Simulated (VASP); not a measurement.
## Nb3Ru under changes of volume

One of the cells (17.216 Å³/atom); the others are scaled copies at fixed shape and fractional positions:

```xyz
4
Lattice="0.0000 3.2533 3.2533 3.2533 0.0000 3.2533 3.2533 3.2533 0.0000" Properties=species:S:1:pos:R:3 pbc="T T T"
Ru    0.0000    0.0000    0.0000
Nb    3.2533    3.2533    3.2533
Nb    4.8799    4.8799    4.8799
Nb    1.6266    1.6266    1.6266
```

The cell comes from a database or a generator and needn't be the stable form of this composition.

* Program: VASP 6.6.1
* Functional: PBEsol
* Potentials or basis: VASP PAW PBE potentials, release 64 (Ru_pv, Nb_sv)
* Cutoff: 520 eV
* k mesh: 7 × 7 × 7
* Occupations: fermi-dirac, width 0.05 eV
* Spin: no spin polarisation

| volume (Å³/atom) | energy over the lowest point (meV/atom) | pressure (GPa) |
| --- | --- | --- |
| 15.865 | 6.61 | 5.5 |
| 16.203 | 0.00 | 0.6 |
| 16.541 | 3.23 | -3.9 |
| 17.216 | 35.61 | -11.5 |
| 17.553 | ? | ? |
| 17.891 | 97.20 | -17.8 |

**Question.** What does the run at 17.553 Å³/atom give?

**Answer.** Energy over the lowest point 63.12 meV/atom; pressure -14.8 GPa.

Worked out: A Birch-Murnaghan fit of order 3 (a polynomial in V^(-2/3)) to the other rows has its minimum at 16.26 Å³/atom with B0 = V·E''(V) = 221 GPa and B' = 3.8. It gives 63.06 meV/atom at 17.553 Å³/atom, against the run's 63.12, and -dE/dV = -14.7 GPa, against -14.8.

Energies are extrapolated to zero smearing.

Caveats: the PAW data sets were made with another functional, which shifts forces and pressure a little.

Time and hardware: 6 timed runs behind this (PBEsol equation of state; inputs of 4 atoms) took 60 to 66 s of wall time each (median 63 s), on one MPI rank of Intel Xeon Platinum 8488C (Sapphire Rapids). Launch command: `mpirun -np 1 vasp_std > vasp.out`. The hosts were shared, so the times are rough.
